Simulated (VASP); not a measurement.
# Hf7AlO15 (a cell with a defect) in VASP: notebook

The runs below take Hf7AlO15 (a cell with a defect) through single point, with PBE.

Program: VASP 6.6.1. These are calculated values, not measurements. Logs are shortened: lines on timing, memory, paths and dates and some standing lists are left out, and cuts for length are marked.

**1. The cell of the first run**

The cell holds a defect, 23 atoms: a = 7.192 Å, b = 7.352 Å, c = 7.330 Å, α = 58.66°, β = 60.82°, γ = 60.52°.

**2. Single point, PBE, collinear spin**

Contents of INCAR:

```
  ALGO = Normal
  EDIFF = 1E-6
  ENCUT = 520
  GGA = PE
  GGA_COMPAT = False
  ISIF = 2
  ISMEAR = -1
  ISPIN = 2
  LASPH = True
  LCHARG = False
  LMAXMIX = 4
  LORBIT = 11
  LREAL = False
  LWAVE = False
  MAGMOM = 0 0.01 0.03 0.02 0.03 0.01 0.04 0 0.01 -0.01 0.01 0.01 0 0 0 0.01 0 0 0 0.01 0.01 0 -0.01
  NBANDS = 102
  NELM = 200
  NUPDOWN = 1.0
  PREC = Accurate
  SIGMA = 0.01
```

Contents of KPOINTS:

```
k-points
0
Gamma
  1 1 1
```

Contents of POSCAR:

```
Hf7AlO15
1.0
    0.0000000000      5.0697034800      5.1017273300
    5.2943205200      0.0000000000      5.1017273300
    5.2943205200      5.0697034800      0.0000000000
Hf Al O
7 1 15
Direct
    0.2394474188      0.0057799167      0.0264391375
    0.2454415712      0.4875366454      0.9967575091
    0.7620904486      0.9745201986      0.4859217922
    0.2251235604      0.0221136827      0.5045110257
    0.7203895253      0.5165776021      0.0017580351
    0.2486026134      0.4925800794      0.4759421287
    0.7536804386      1.0156048281      0.9549759028
    0.6867507288      0.5004918673      0.5930769822
    0.0279472254      0.3456042949      0.0467161157
    0.5469872398      0.8186078909      0.5293478993
    0.4033991564      0.4697794186      0.6649998183
    0.9025925052      0.9804961780      0.1534893783
    0.1815481354      0.3507749043      0.3329553282
    0.6425623458      0.8652516753      0.8501263351
    0.3437531807      0.6617617494      0.1180359573
    0.8431616155      0.1934678745      0.6115806646
    0.1097535973      0.8636522080      0.4190937033
    0.6049230238      0.3730467260      0.9147321258
    0.4104666811      0.0637946511      0.1393439757
    0.8969791452      0.5623971637      0.6403630348
    0.2384587485      0.1474775967      0.7104914256
    0.0760575115      0.8026948620      0.8393804463
    0.5940741594      0.2957385857      0.3368710169
```

Potentials or basis: VASP PAW PBE potentials, release 64 (Hf_pv, Al, O).

Command:

```
> cat potpaw_PBE.64/Hf_pv/POTCAR potpaw_PBE.64/Al/POTCAR potpaw_PBE.64/O/POTCAR > POTCAR
> mpirun -np 1 vasp_gam > vasp.out
```

OUTCAR:

```text
EDIFF = 1E-6
   ENCUT = 520
   GGA = PE
   ISIF = 2
   ISMEAR = -1
   ISPIN = 2
   LASPH = True
   LORBIT = 11
   LREAL = False
   NELM = 200
   NUPDOWN = 1.0
   PREC = Accurate

 ion  position               nearest neighbor table
   1  0.239  0.006  0.026-  21 1.99  19 2.06  15 2.07  12 2.20   9 2.24  17 2.34  14 2.44   3 3.45
                             2 3.45   6 3.48   7 3.51   4 3.52   5 3.57   7 3.74   6 3.75   5 3.77
   2  0.245  0.488  0.997-  22 2.00  13 2.02   9 2.08  18 2.15  11 2.17  15 2.37  19 2.53   8 3.11
                             1 3.45   4 3.51   6 3.54   5 3.54   7 3.61   5 3.66   4 3.70   7 3.74
   3  0.762  0.975  0.486-  23 2.01  17 2.09  12 2.12  10 2.17  14 2.17  20 2.45  16 2.60   8 3.41
                             1 3.45   5 3.52   6 3.55   7 3.57   4 3.59   4 3.64   5 3.70   7 3.77
   4  0.225  0.022  0.505-  13 2.00  10 2.09  17 2.16  22 2.19  21 2.19  19 2.26  16 2.30   7 3.39
                             6 3.44   2 3.51   1 3.52   3 3.59   3 3.64   2 3.70   1 3.82
   5  0.720  0.517  0.002-   9 2.03  18 2.07  14 2.09  23 2.15  20 2.23  15 2.25   8 3.19   6 3.48
                             3 3.52   2 3.54   1 3.57   7 3.62   2 3.66   3 3.70   7 3.76   1 3.77
   6  0.249  0.493  0.476-  11 2.07  20 2.12  13 2.13  15 2.14  23 2.20  21 2.22  17 2.27   4 3.44
                             5 3.48   1 3.48   2 3.54   3 3.55   1 3.75   3 3.78   2 3.79
   7  0.754  0.016  0.955-  12 2.05  16 2.07  19 2.10  22 2.11  14 2.19  18 2.21   8 3.11   4 3.39
                             1 3.51   3 3.57   2 3.61   5 3.62   2 3.74   1 3.74   5 3.76   3 3.77
   8  0.687  0.500  0.593-  18 1.92  10 1.93  16 1.93  11 1.94  20 1.99   2 3.11   7 3.11   5 3.19
                             3 3.41
   9  0.028  0.346  0.047-   5 2.03   2 2.08   1 2.24
  10  0.547  0.819  0.529-   8 1.93   4 2.09   3 2.17
  11  0.403  0.470  0.665-   8 1.94   6 2.07   2 2.17
  12  0.903  0.980  0.153-   7 2.05   3 2.12   1 2.20
  13  0.182  0.351  0.333-   4 2.00   2 2.02   6 2.13
  14  0.643  0.865  0.850-   5 2.09   3 2.17   7 2.19   1 2.44
  15  0.344  0.662  0.118-   1 2.07   6 2.14   5 2.25   2 2.37
  16  0.843  0.193  0.612-   8 1.93   7 2.07   4 2.30   3 2.60
  17  0.110  0.864  0.419-   3 2.09   4 2.16   6 2.27   1 2.34
  18  0.605  0.373  0.915-   8 1.92   5 2.07   2 2.15   7 2.21
  19  0.410  0.064  0.139-   1 2.06   7 2.10   4 2.26   2 2.53
  20  0.897  0.562  0.640-   8 1.99   6 2.12   5 2.23   3 2.45
  21  0.238  0.147  0.710-   1 1.99   4 2.19   6 2.22
  22  0.076  0.803  0.839-   2 2.00   7 2.11   4 2.19
  23  0.594  0.296  0.337-   3 2.01   5 2.15   6 2.20

  LATTYP: Found a face centered orthorhombic cell.
 ALAT       =    10.1394069600
 B/A-ratio  =     1.0063167107
 C/A-ratio  =     1.0443057549

  Lattice vectors:

 A1 = (  -5.2943205200,   0.0000000000,  -5.1017273300)
 A2 = (  -5.2943205200,   5.0697034800,   0.0000000000)
 A3 = (   0.0000000000,   5.0697034800,  -5.1017273300)

Analysis of symmetry for initial positions (statically):
=====================================================================
 Subroutine PRICEL returns:
 Original cell was already a primitive cell.

 Routine SETGRP: Setting up the symmetry group for a
 face centered orthorhombic supercell.

 Subroutine GETGRP returns: Found  1 space group operations
 (whereof  1 operations were pure point group operations)
 out of a pool of  8 trial point group operations.

The static configuration has the point symmetry C_1 .

Analysis of symmetry for dynamics (positions and initial velocities):
=====================================================================
 Subroutine PRICEL returns:
 Original cell was already a primitive cell.

 Routine SETGRP: Setting up the symmetry group for a
 face centered orthorhombic supercell.

 Subroutine GETGRP returns: Found  1 space group operations
 (whereof  1 operations were pure point group operations)
 out of a pool of  8 trial point group operations.

The dynamic configuration has the point symmetry C_1 .

Analysis of structural, dynamic, and magnetic symmetry:
=====================================================================
 Subroutine PRICEL returns:
 Original cell was already a primitive cell.

 Routine SETGRP: Setting up the symmetry group for a
 face centered orthorhombic supercell.

 Subroutine GETGRP returns: Found  1 space group operations
 (whereof  1 operations were pure point group operations)
 out of a pool of  8 trial point group operations.

[... 107 lines left out ...]
   NGXF,Y,Z  is equivalent  to a cutoff of  24.96, 25.32, 25.40 a.u.
 SYSTEM =  unknown system
   PREC   = accura    normal or accurate (medium, high low for compatibility)
   ISTART =      0    job   : 0-new  1-cont  2-samecut
   ICHARG =      2    charge: 1-file 2-atom 10-const
   ISPIN  =      2    spin polarized calculation?
   LNONCOLLINEAR =      F non collinear calculations
   LSORBIT =      F    spin-orbit coupling
   LASPH  =      T    aspherical Exc in radial PAW
   ENCUT  =  520.0 eV  38.22 Ry    6.18 a.u.  13.37 13.67 13.63*2*pi/ulx,y,z
   NELM   =    200;   NELMIN=  2; NELMDL= -5     # of ELM steps
   EDIFF  = 0.1E-05   stopping-criterion for ELM
   LREAL  =      F    real-space projection
   EDIFFG = 0.1E-04   stopping-criterion for IOM
   NSW    =      0    number of steps for IOM
   IBRION =     -1    ionic relax: 0-MD 1-quasi-New 2-CG
   NFREE  =      0    steps in history (QN), initial steepest desc. (CG)
   ISIF   =      2    stress and relaxation
   ISYM   =      2    0-nonsym 1-usesym 2-fastsym
   POTIM  = 0.5000    time-step for ionic-motion
   TEBEG  =    0.0;   TEEND  =   0.0 temperature during run
   PSTRESS=    0.0 pullay stress
   NELECT =     163.0000    total number of electrons
   NUPDOWN=       1.0000    fix difference up-down
   EMIN   =  10.00;   EMAX   =-10.00  energy-range for DOS
   EFERMI =   0.00;   METHOD = LEGACY
   ISMEAR =    -1;   SIGMA  =   0.01  broadening in eV -4-tet -1-fermi 0-gaus
   EFERMI_NEDOS =   21; number of points for ismear=-14 and -15
   IALGO  =     38    algorithm
   IMIX   =      4    mixing-type and parameters
     AMIX     =   0.40;   BMIX     =  1.00
     AMIX_MAG =   1.60;   BMIX_MAG =  1.00
  volume/ion in A,a.u.               =      11.91        80.35
  Fermi-wavevector in a.u.,A,eV,Ry     =   1.377074  2.602293 25.801183  1.896333
  Thomas-Fermi vector in A             =   2.502261
   LORBIT       =     11    0 simple, 1 ext, 2 COOP (PROOUT), +10 PAW based schemes
   GGA     = PE    functional components
   LHFCALC =     F    Hartree Fock is set to
   AEXX    =    0.0000 exact exchange contribution
   IVDW    =     0    specifies the selected vdW correction
   LEPSILON=     F    determine dielectric tensor
   LRPA    =     F    only Hartree local field effects (RPA)
 spin polarized calculation
  energy-cutoff  :      520.00
  volume of cell :      273.87
 maximum number of plane-waves:      3694
 NGX is ok and might be reduce to    54
   NGX = 27   NGY = 27   NGZ = 27

 number of electron     163.0000004 magnetization       0.9999965

 Free energy of the ion-electron system (eV)
  ---------------------------------------------------
  ext. energy  EPLUGINS =         0.00000000
  ---------------------------------------------------
  free energy    TOTEN  =      -223.60747207 eV

  energy without entropy =     -223.60747207  energy(sigma->0) =     -223.60747207

 E-fermi :   3.2539     XC(G=0): -11.1991

 val. band max:        5.4680761346   @ k =   0.0000   0.0000   0.0000
 cond. band min:       6.4975508746   @ k =   0.0000   0.0000   0.0000
 fundamental gap:      1.0294747400
 Fermi energy:         5.8029335408

 spin component 1

 k-point     1 :       0.0000    0.0000    0.0000
  band No.  band energies     occupation
      1     -26.7210      1.00000
      2     -26.6747      1.00000
      3     -26.6604      1.00000
      4     -26.6024      1.00000
      5     -26.5864      1.00000
      6     -26.5681      1.00000
[... 85 lines left out ...]
     92       8.4937      0.00000
     93       8.6876      0.00000
 Fermi energy:         3.2538901596

 spin component 2

 k-point     1 :       0.0000    0.0000    0.0000
  band No.  band energies     occupation
      1     -26.7050      1.00000
      2     -26.6627      1.00000
      3     -26.6428      1.00000
      4     -26.5761      1.00000
      5     -26.5609      1.00000
      6     -26.5289      1.00000
[... 85 lines left out ...]
     92       8.5494      0.00000
     93       8.7293      0.00000
 [bands above 93 left out]

------------------------ aborting loop because EDIFF is reached ----------------------------------------

  FORCE on cell =-STRESS in cart. coord.  units (eV):
  Direction    XX          YY          ZZ          XY          YZ          ZX
  --------------------------------------------------------------------------------------
  -------------------------------------------------------------------------------------
  Total       -3.5914476     -4.1886891     -4.0697566      1.7639733     -0.6063821     -1.1884841
  in kB      -21.0106788    -24.5046598    -23.8088812     10.3195930     -3.5474555     -6.9528669
  external PRESSURE =     -23.1080733 kB  Pullay stress =       0.0000000 kB

 VOLUME and BASIS-vectors are now :
 -----------------------------------------------------------------------------
  energy-cutoff  :      520.00
  volume of cell :      273.87
      direct lattice vectors                 reciprocal lattice vectors
     0.000000000  5.069703480  5.101727330    -0.094440825  0.098625097  0.098006022
     5.294320520  0.000000000  5.101727330     0.094440825 -0.098625097  0.098006022
     5.294320520  5.069703480  0.000000000     0.094440825  0.098625097 -0.098006022

 POSITION                                       TOTAL-FORCE (eV/Angst)
 -----------------------------------------------------------------------------------
      0.17058      1.34797      1.25108         0.029120      0.003788     -0.035489
      7.85833      6.29758      3.73945        -0.034205      0.038680     -0.017896
      7.73205      6.32705      8.85971        -0.063623     -0.033544      0.015422
      2.78812      3.69903      1.26134         0.066806     -0.015998      0.022329
      2.74424      3.66107      6.31067        -0.040985     -0.054055     -0.068263
      5.12767      3.67323      3.78131        -0.096937     -0.014533     -0.046204
[... 15 lines left out ...]
      8.69367      4.64100      4.48316         0.013181      0.013319      0.001348
      3.34924      4.71962      4.53958        -0.008719      0.016823      0.000142
 -----------------------------------------------------------------------------------
    total drift:                               -0.000486     -0.000186     -0.000116

  FREE ENERGIE OF THE ION-ELECTRON SYSTEM (eV)
  ---------------------------------------------------
  free  energy   TOTEN  =      -223.6074720689 eV

  energy  without entropy=     -223.6074720689  energy(sigma->0) =     -223.60747207

 total charge

# of ion       s       p       d       tot
------------------------------------------
    1        0.314   6.607   1.452   8.373
    2        0.320   6.602   1.502   8.425
    3        0.307   6.559   1.395   8.261
    4        0.311   6.589   1.423   8.323
    5        0.318   6.571   1.449   8.337
    6        0.304   6.591   1.394   8.289
[... 15 lines left out ...]
   22        1.564   3.542   0.000   5.106
   23        1.561   3.530   0.000   5.091
--------------------------------------------------
tot         25.898  99.535  10.089 135.522

 magnetization (x)

# of ion       s       p       d       tot
------------------------------------------
    1        0.003   0.001   0.002   0.006
    2        0.006   0.000   0.024   0.030
    3        0.004   0.002   0.009   0.015
    4        0.005   0.001   0.014   0.020
    5        0.012   0.018   0.065   0.095
    6        0.003   0.001   0.001   0.005
[... 15 lines left out ...]
   22        0.003   0.007   0.000   0.010
   23        0.002   0.005   0.000   0.007
--------------------------------------------------
tot          0.102   0.097   0.181   0.380
```

Wall time 60 s (1 thread of Intel Xeon 8481C, shared host); peak memory 0.53 GiB.

What came out:

```yaml
Free_energy: -223.6075 eV
Pressure: -2.3 GPa
Largest_force: 0.143 eV/Å
Net_moment: 1.00 μB per cell
Site_moments: Hf +0.01, +0.03, +0.02, +0.10, +0.09 (each value once); Al +0.03; O +0.01, +0.02, +0.00 (each value once) μB
Valence_electrons_inside_the_program's_atomic_spheres: Hf 8.37, 8.43, 8.26, 8.32, 8.34, 8.29, 8.38; Al 0.65; O 5.09, 5.08, 5.15, 5.11, 5.07, 5.10 (each value once)
```

Forces on the atoms (eV/Å):
```
Hf   0.029  0.004 -0.035
Hf  -0.034  0.039 -0.018
Hf  -0.064 -0.034  0.015
Hf   0.067 -0.016  0.022
Hf  -0.041 -0.054 -0.068
Hf  -0.097 -0.015 -0.046
Hf  -0.019 -0.045  0.051
Al   0.006  0.009 -0.004
O   -0.004 -0.039  0.049
O    0.091 -0.081  0.055
O    0.039 -0.088 -0.083
O    0.026 -0.012  0.008
O   -0.054  0.045  0.029
O   -0.037  0.034  0.017
O    0.047  0.041  0.031
O   -0.039  0.122 -0.063
O    0.018 -0.039  0.007
O    0.073  0.040 -0.042
O   -0.050 -0.035 -0.008
O    0.033  0.068  0.090
O    0.006  0.026 -0.010
O    0.013  0.013  0.001
O   -0.009  0.017  0.000
```

Caveat: the k points lie up to 1.06 Å⁻¹ apart, too coarse for converged energies, forces and pressures; spin-orbit coupling is left out, which moves the levels of the heavy elements; the total moment is fixed, so each spin has its own Fermi level and the state may be an excited one.

(Part 1 of 2 ends here.)
